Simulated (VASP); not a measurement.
# In2CuSe3I (P1) in VASP: further runs

In2CuSe3I is run at these levels: PBEsol; tasks: single point.

Program: VASP 6.6.1. These are calculated values, not measurements. Logs are shortened: lines on timing, memory, paths and dates and some standing lists are left out, and cuts for length are marked.

## (1) The cell of the first run

The typed cell holds 28 atoms: a = 14.366 Å, b = 8.460 Å, c = 7.389 Å, α = 90.00°, β = 79.95°, γ = 90.00°.

## (2) Single point, PBEsol

INCAR

```
PREC = Accurate
ENCUT = 520
EDIFF = 1E-7
ISMEAR = -1
SIGMA = 0.05
LREAL = Auto
LASPH = T
NELM = 60
ALGO = Normal
ISIF = 2
LWAVE = F
LCHARG = T
GGA = PS
LELF = T
LVHAR = T
NBANDS = 144
```

KPOINTS

```
regular mesh
0
Gamma
  1 1 1
```

POSCAR

```
In2CuSe3I
1.0
  -14.3659770000      0.0000000000      0.0000000000
    0.0000000000     -8.4601740000      0.0000000000
   -1.2900170000      0.0000000000      7.2757620000
In Cu Se I
8 4 12 4
Direct
    0.1043231318      0.2678550110      0.7401424071
    0.2323956493      0.2784221696      0.1015563731
    0.6103632987     -0.0195267851      0.9562159950
    0.8478829018     -0.0275762650     -0.0342369638
    0.0994449342      0.7588969210      0.6853990001
    0.2694976267      0.7295358228      0.0820944940
    0.5368146214      0.4435606171      0.9540444011
    0.8184592487      0.4904390855      0.0064598045
    0.7651251597      0.2322410863      0.6854402329
    0.3907109892      0.1183781799      0.3974016742
    0.6737379858      1.0833937931      0.3759606210
    0.3287190114      0.4693756890      0.5661400139
    0.4721430750      0.1967099022      0.1296908832
    0.8133157326      0.2151492392      0.2361402146
    0.2815103246      0.2144991344      0.6591611985
    0.0490684336     -0.0109926817     -0.0880732492
    0.2611469106     -0.0222099451      0.3036932764
    0.7750957600     -0.0180610943      0.6705277056
    0.4609258729      0.7323253635      0.1324397362
    0.6793485751      0.8350655672      0.2096825047
    0.2634925049      0.6677285834      0.7527596422
    0.0189654879      0.4904390855     -0.0939970274
    0.3134771400      0.4864675360      0.2777441043
    0.7129253934      0.4952616814      0.7515638912
    0.9456568849      0.2921571117      0.5403145403
    0.5160701933      0.0016666324      0.6087884678
    0.9852598737      0.7149852946      0.4334666252
    0.5172027970      0.4955335434      0.5514473948
```

Potentials or basis: VASP PAW PBE potentials, release 64 (In_d, Cu, Se, I).

On the command line:

```sh
> cat potpaw_PBE.64/In_d/POTCAR potpaw_PBE.64/Cu/POTCAR potpaw_PBE.64/Se/POTCAR potpaw_PBE.64/I/POTCAR > POTCAR
> mpirun -np 1 vasp_gam > vasp.out
```

OUTCAR:

```text
PREC = Accurate
   ENCUT = 520
   EDIFF = 1E-7
   ISMEAR = -1
   LREAL = Auto
   LASPH = T
   NELM = 60
   ISIF = 2
   GGA = PS

 ion  position               nearest neighbor table
   1  0.104  0.268  0.740-  22 2.46  15 2.55  16 2.73  25 2.93   2 3.50
   2  0.232  0.278  0.102-  23 2.58  17 3.01  15 3.27   1 3.50   6 3.85
   3  0.610  0.980  0.956-  20 2.58  13 2.84  18 2.88  26 3.11  19 3.12   4 3.43
   4  0.848  0.972  0.966-  18 2.58  14 2.85  16 2.85  20 2.99   9 3.38   3 3.43
   5  0.099  0.759  0.685-  16 2.59  21 2.61  27 2.71  22 2.91
   6  0.269  0.730  0.082-  21 2.51  23 2.65  17 2.65  19 2.84   2 3.85
   7  0.537  0.444  0.954-  13 2.55  24 2.74  19 2.90  28 3.07
   8  0.818  0.490  0.006-  24 2.62  22 2.85  14 2.88   9 3.41
   9  0.765  0.232  0.685-  18 2.12  24 2.37  25 2.68   4 3.38   8 3.41
  10  0.391  0.118  0.397-  13 2.22  15 2.41  17 2.41  26 2.76
  11  0.674  0.083  0.376-  14 2.37  20 2.43  26 2.68
  12  0.329  0.469  0.566-  23 2.18  21 2.27  15 2.33  28 2.70
  13  0.472  0.197  0.130-  10 2.22   7 2.55   3 2.84
  14  0.813  0.215  0.236-  11 2.37   4 2.85   8 2.88
  15  0.282  0.214  0.659-  12 2.33  10 2.41   1 2.55   2 3.27
  16  0.049  0.989  0.912-   5 2.59   1 2.73   4 2.85
  17  0.261  0.978  0.304-  10 2.41   6 2.65   2 3.01
  18  0.775  0.982  0.671-   9 2.12   4 2.58   3 2.88
  19  0.461  0.732  0.132-   6 2.84   7 2.90   3 3.12
  20  0.679  0.835  0.210-  11 2.43   3 2.58   4 2.99
  21  0.263  0.668  0.753-  12 2.27   6 2.51   5 2.61
  22  0.019  0.490  0.906-   1 2.46   8 2.85   5 2.91
  23  0.313  0.486  0.278-  12 2.18   2 2.58   6 2.65
  24  0.713  0.495  0.752-   9 2.37   8 2.62   7 2.74
  25  0.946  0.292  0.540-   9 2.68   1 2.93
  26  0.516  0.002  0.609-  11 2.68  10 2.76   3 3.11
  27  0.985  0.715  0.433-   5 2.71
  28  0.517  0.496  0.551-  12 2.70   7 3.07

  LATTYP: Found a simple monoclinic cell.
 ALAT       =     7.3892392397
 B/A-ratio  =     1.1449316669
 C/A-ratio  =     1.9441753791
 COS(beta)  =    -0.1745804890

  Lattice vectors:

 A1 = (  -1.2900170000,   0.0000000000,   7.2757620000)
 A2 = (   0.0000000000,  -8.4601740000,   0.0000000000)
 A3 = (  14.3659770000,   0.0000000000,   0.0000000000)

Analysis of symmetry for initial positions (statically):
=====================================================================
 Subroutine PRICEL returns:
 Original cell was already a primitive cell.

 Routine SETGRP: Setting up the symmetry group for a
 simple monoclinic supercell.

 Subroutine GETGRP returns: Found  1 space group operations
 (whereof  1 operations were pure point group operations)
 out of a pool of  4 trial point group operations.

The static configuration has the point symmetry C_1 .

Analysis of symmetry for dynamics (positions and initial velocities):
=====================================================================
 Subroutine PRICEL returns:
 Original cell was already a primitive cell.

 Routine SETGRP: Setting up the symmetry group for a
 simple monoclinic supercell.

 Subroutine GETGRP returns: Found  1 space group operations
 (whereof  1 operations were pure point group operations)
 out of a pool of  4 trial point group operations.

The dynamic configuration has the point symmetry C_1 .

 Subroutine INISYM returns: Found  1 space group operations
 (whereof  1 operations are pure point group operations),
 and found     1 'primitive' translations

----------------------------------------------------------------------------------------

                                     Primitive cell

  volume of cell :     884.2864

  direct lattice vectors                    reciprocal lattice vectors
   -14.365977000  0.000000000  0.000000000    -0.069608910  0.000000000 -0.012341893
     0.000000000 -8.460174000  0.000000000     0.000000000 -0.118200879  0.000000000
    -1.290017000  0.000000000  7.275762000     0.000000000  0.000000000  0.137442649

  length of vectors
    14.365977000  8.460174000  7.389239240     0.070694573  0.118200879  0.137442649

  position of ions in fractional coordinates (direct lattice)
     0.104323132  0.267855011  0.740142407
     0.232395649  0.278422170  0.101556373
     0.610363299  0.980473215  0.956215995
     0.847882902  0.972423735  0.965763036
     0.099444934  0.758896921  0.685399000
     0.269497627  0.729535823  0.082094494
[... 20 lines left out ...]
     0.985259874  0.714985295  0.433466625
     0.517202797  0.495533543  0.551447395

  ion indices of the primitive-cell ions
   primitive index   ion index
                 1           1
                 2           2
                 3           3
                 4           4
                 5           5
                 6           6
[... 20 lines left out ...]
                27          27
                28          28

----------------------------------------------------------------------------------------

 KPOINTS: regular mesh

Automatic generation of k-mesh.
 Grid dimensions read from file:
 generate k-points for:    1    1    1

 Generating k-lattice:

  Cartesian coordinates                     Fractional coordinates (reciprocal lattice)
    -0.069608910  0.000000000 -0.012341893     1.000000000  0.000000000  0.000000000
     0.000000000 -0.118200879  0.000000000     0.000000000  1.000000000  0.000000000
     0.000000000  0.000000000  0.137442649     0.000000000  0.000000000  1.000000000

  Length of vectors
     0.070694573  0.118200879  0.137442649

  Shift w.r.t. Gamma in fractional coordinates (k-lattice)
     0.000000000  0.000000000  0.000000000

 Subroutine IBZKPT returns following result:
 ===========================================

 Found      1 irreducible k-points:

 Following reciprocal coordinates:
            Coordinates               Weight
  0.000000  0.000000  0.000000      1.000000
   k-points           NKPTS =      1   k-points in BZ     NKDIM =      1   number of bands    NBANDS=    144
   number of dos      NEDOS =    301   number of ions     NIONS =     28
   total plane-waves  NPLWV = 387072
   dimension x,y,z NGX =   108 NGY =   64 NGZ =   56
   dimension x,y,z NGXF=   216 NGYF=  128 NGZF=  112
   ions per type =               8   4  12   4
   NGX,Y,Z   is equivalent  to a cutoff of  12.50, 12.58, 12.60 a.u.
   NGXF,Y,Z  is equivalent  to a cutoff of  25.00, 25.15, 25.20 a.u.
 SYSTEM =  unknown system
   PREC   = accura    normal or accurate (medium, high low for compatibility)
   ISTART =      0    job   : 0-new  1-cont  2-samecut
   ICHARG =      2    charge: 1-file 2-atom 10-const
   ISPIN  =      1    spin polarized calculation?
   LNONCOLLINEAR =      F non collinear calculations
   LSORBIT =      F    spin-orbit coupling
   LASPH  =      T    aspherical Exc in radial PAW
   ENCUT  =  520.0 eV  38.22 Ry    6.18 a.u.  26.71 15.73 13.74*2*pi/ulx,y,z
   NELM   =     60;   NELMIN=  2; NELMDL= -5     # of ELM steps
   EDIFF  = 0.1E-06   stopping-criterion for ELM
   LREAL  =      T    real-space projection
   EDIFFG = 0.1E-05   stopping-criterion for IOM
   NSW    =      0    number of steps for IOM
   IBRION =     -1    ionic relax: 0-MD 1-quasi-New 2-CG
   NFREE  =      0    steps in history (QN), initial steepest desc. (CG)
   ISIF   =      2    stress and relaxation
   ISYM   =      2    0-nonsym 1-usesym 2-fastsym
   POTIM  = 0.5000    time-step for ionic-motion
   TEBEG  =    0.0;   TEEND  =   0.0 temperature during run
   PSTRESS=    0.0 pullay stress
   NELECT =     248.0000    total number of electrons
   NUPDOWN=      -1.0000    fix difference up-down
   EMIN   =  10.00;   EMAX   =-10.00  energy-range for DOS
   EFERMI =   0.00;   METHOD = LEGACY
   ISMEAR =    -1;   SIGMA  =   0.05  broadening in eV -4-tet -1-fermi 0-gaus
   EFERMI_NEDOS =   21; number of points for ismear=-14 and -15
   IALGO  =     38    algorithm
   IMIX   =      4    mixing-type and parameters
     AMIX     =   0.40;   BMIX     =  1.00
     AMIX_MAG =   1.60;   BMIX_MAG =  1.00
  volume/ion in A,a.u.               =      31.58       213.12
  Fermi-wavevector in a.u.,A,eV,Ry     =   1.071588  2.025007 15.623574  1.148300
  Thomas-Fermi vector in A             =   2.207333
   LORBIT       =      0    0 simple, 1 ext, 2 COOP (PROOUT), +10 PAW based schemes
   GGA     = PS    functional components
   LHFCALC =     F    Hartree Fock is set to
   AEXX    =    0.0000 exact exchange contribution
   IVDW    =     0    specifies the selected vdW correction
   LEPSILON=     F    determine dielectric tensor
   LRPA    =     F    only Hartree local field effects (RPA)
 non-spin polarized calculation
  energy-cutoff  :      520.00
  volume of cell :      884.29
 maximum number of plane-waves:     11893
 NGX is ok and might be reduce to   108
   NGX = 53   NGY = 31   NGZ = 27

 number of electron     247.9999984 magnetization

 Free energy of the ion-electron system (eV)
  ---------------------------------------------------
  ext. energy  EPLUGINS =         0.00000000
  ---------------------------------------------------
  free energy    TOTEN  =       -96.91432024 eV

  energy without entropy =      -96.79815129  energy(sigma->0) =      -96.85623576

 E-fermi :   2.6350     XC(G=0):  -8.5954

 val. band max:        2.5583162435   @ k =   0.0000   0.0000   0.0000
 cond. band min:       2.6993595593   @ k =   0.0000   0.0000   0.0000
 fundamental gap:      0.1410433157
 Fermi energy:         2.6349646222

 k-point     1 :       0.0000    0.0000    0.0000
  band No.  band energies     occupation
      1     -12.2001      2.00000
      2     -12.1912      2.00000
      3     -12.0695      2.00000
      4     -12.0430      2.00000
      5     -12.0047      2.00000
      6     -11.9866      2.00000
[... 128 lines left out ...]
    135       5.4161      0.00000
    136       5.6598      0.00000
 [bands above 136 left out]

------------------------ aborting loop because EDIFF is reached ----------------------------------------

  FORCE on cell =-STRESS in cart. coord.  units (eV):
  Direction    XX          YY          ZZ          XY          YZ          ZX
  --------------------------------------------------------------------------------------
  -------------------------------------------------------------------------------------
  Total       -9.4475946      9.7634836    -11.0881383      1.3172436     -2.4815431     -3.3345068
  in kB      -17.1174429     17.6897803    -20.0898304      2.3866224     -4.4961361     -6.0415620
  external PRESSURE =      -6.5058310 kB  Pullay stress =       0.0000000 kB

 VOLUME and BASIS-vectors are now :
 -----------------------------------------------------------------------------
  energy-cutoff  :      520.00
  volume of cell :      884.29
      direct lattice vectors                 reciprocal lattice vectors
   -14.365977000  0.000000000  0.000000000    -0.069608910  0.000000000 -0.012341893
     0.000000000 -8.460174000  0.000000000     0.000000000 -0.118200879  0.000000000
    -1.290017000  0.000000000  7.275762000     0.000000000  0.000000000  0.137442649

 POSITION                                       TOTAL-FORCE (eV/Angst)
 -----------------------------------------------------------------------------------
     -2.45350     -2.26610      5.38510         0.186594      1.242346     -0.523507
     -3.46960     -2.35550      0.73890         0.208443      1.317740     -0.411188
    -10.00200     -8.29497      6.95720         0.806333      0.035980     -0.359454
    -13.42652     -8.22687      7.02666        -0.466916     -0.276752      0.746290
     -2.31280     -6.42040      4.98680         0.085855      0.199982      0.088459
     -3.97750     -6.17200      0.59730        -0.730370     -0.838500      0.758540
[... 20 lines left out ...]
    -14.71340     -6.04890      3.15380        -0.228985     -0.447977     -0.272396
     -8.14150     -4.19230      4.01220         0.163729      0.208906      0.330890
 -----------------------------------------------------------------------------------
    total drift:                                0.007662      0.031534      0.010600

  FREE ENERGIE OF THE ION-ELECTRON SYSTEM (eV)
  ---------------------------------------------------
  free  energy   TOTEN  =       -96.9143202364 eV

  energy  without entropy=      -96.7981512854  energy(sigma->0) =      -96.85623576
```

Wall time 11 min (1 thread of Intel Xeon Platinum 8488C (Sapphire Rapids), shared host); peak memory 0.78 GiB.

What came out:

```
Free energy   : -96.9143 eV
Pressure      : -0.7 GPa
Largest force : 2.080 eV/Å
```

Forces on the atoms (eV/Å):
```
In   0.187  1.242 -0.524
In   0.208  1.318 -0.411
In   0.806  0.036 -0.359
In  -0.467 -0.277  0.746
In   0.086  0.200  0.088
In  -0.730 -0.839  0.759
In  -0.122 -1.510 -0.180
In  -0.264  0.498  0.215
Cu   0.215 -2.062  0.175
Cu   0.299  0.603  0.957
Cu   0.054  0.342  0.393
Cu  -0.894  0.302  0.810
Se  -0.257 -0.121 -1.263
Se   0.346 -0.095 -0.436
Se  -0.132  0.054  0.380
Se   0.267 -0.189  0.297
Se   0.359  0.040 -0.175
Se   0.406  1.876  0.262
Se  -0.006  1.079 -0.503
Se  -0.371 -0.029 -0.350
Se   0.698 -0.883 -0.286
Se   0.195 -1.227  0.957
Se  -0.300 -0.510 -1.290
Se   0.227  0.536  0.283
I   -0.402  0.097 -0.272
I   -0.342 -0.243 -0.332
I   -0.229 -0.448 -0.272
I    0.164  0.209  0.331
```

Levels at points of the mesh, in eV from the Fermi level:
```tsv
k point	band 120	band 121	band 122	band 123	band 124	band 125	band 126	band 127	band 128	band 129
(0.00, 0.00, 0.00)	-0.45	-0.38	-0.36	-0.16	-0.08	0.06	0.57	0.96	1.18	1.51
```

Caveat: the k points lie up to 0.86 Å⁻¹ apart; the PAW data sets were made with another functional, which shifts forces and pressure a little; spin-orbit coupling is left out, which moves the levels of the heavy elements.

[end of part 1 of 2]
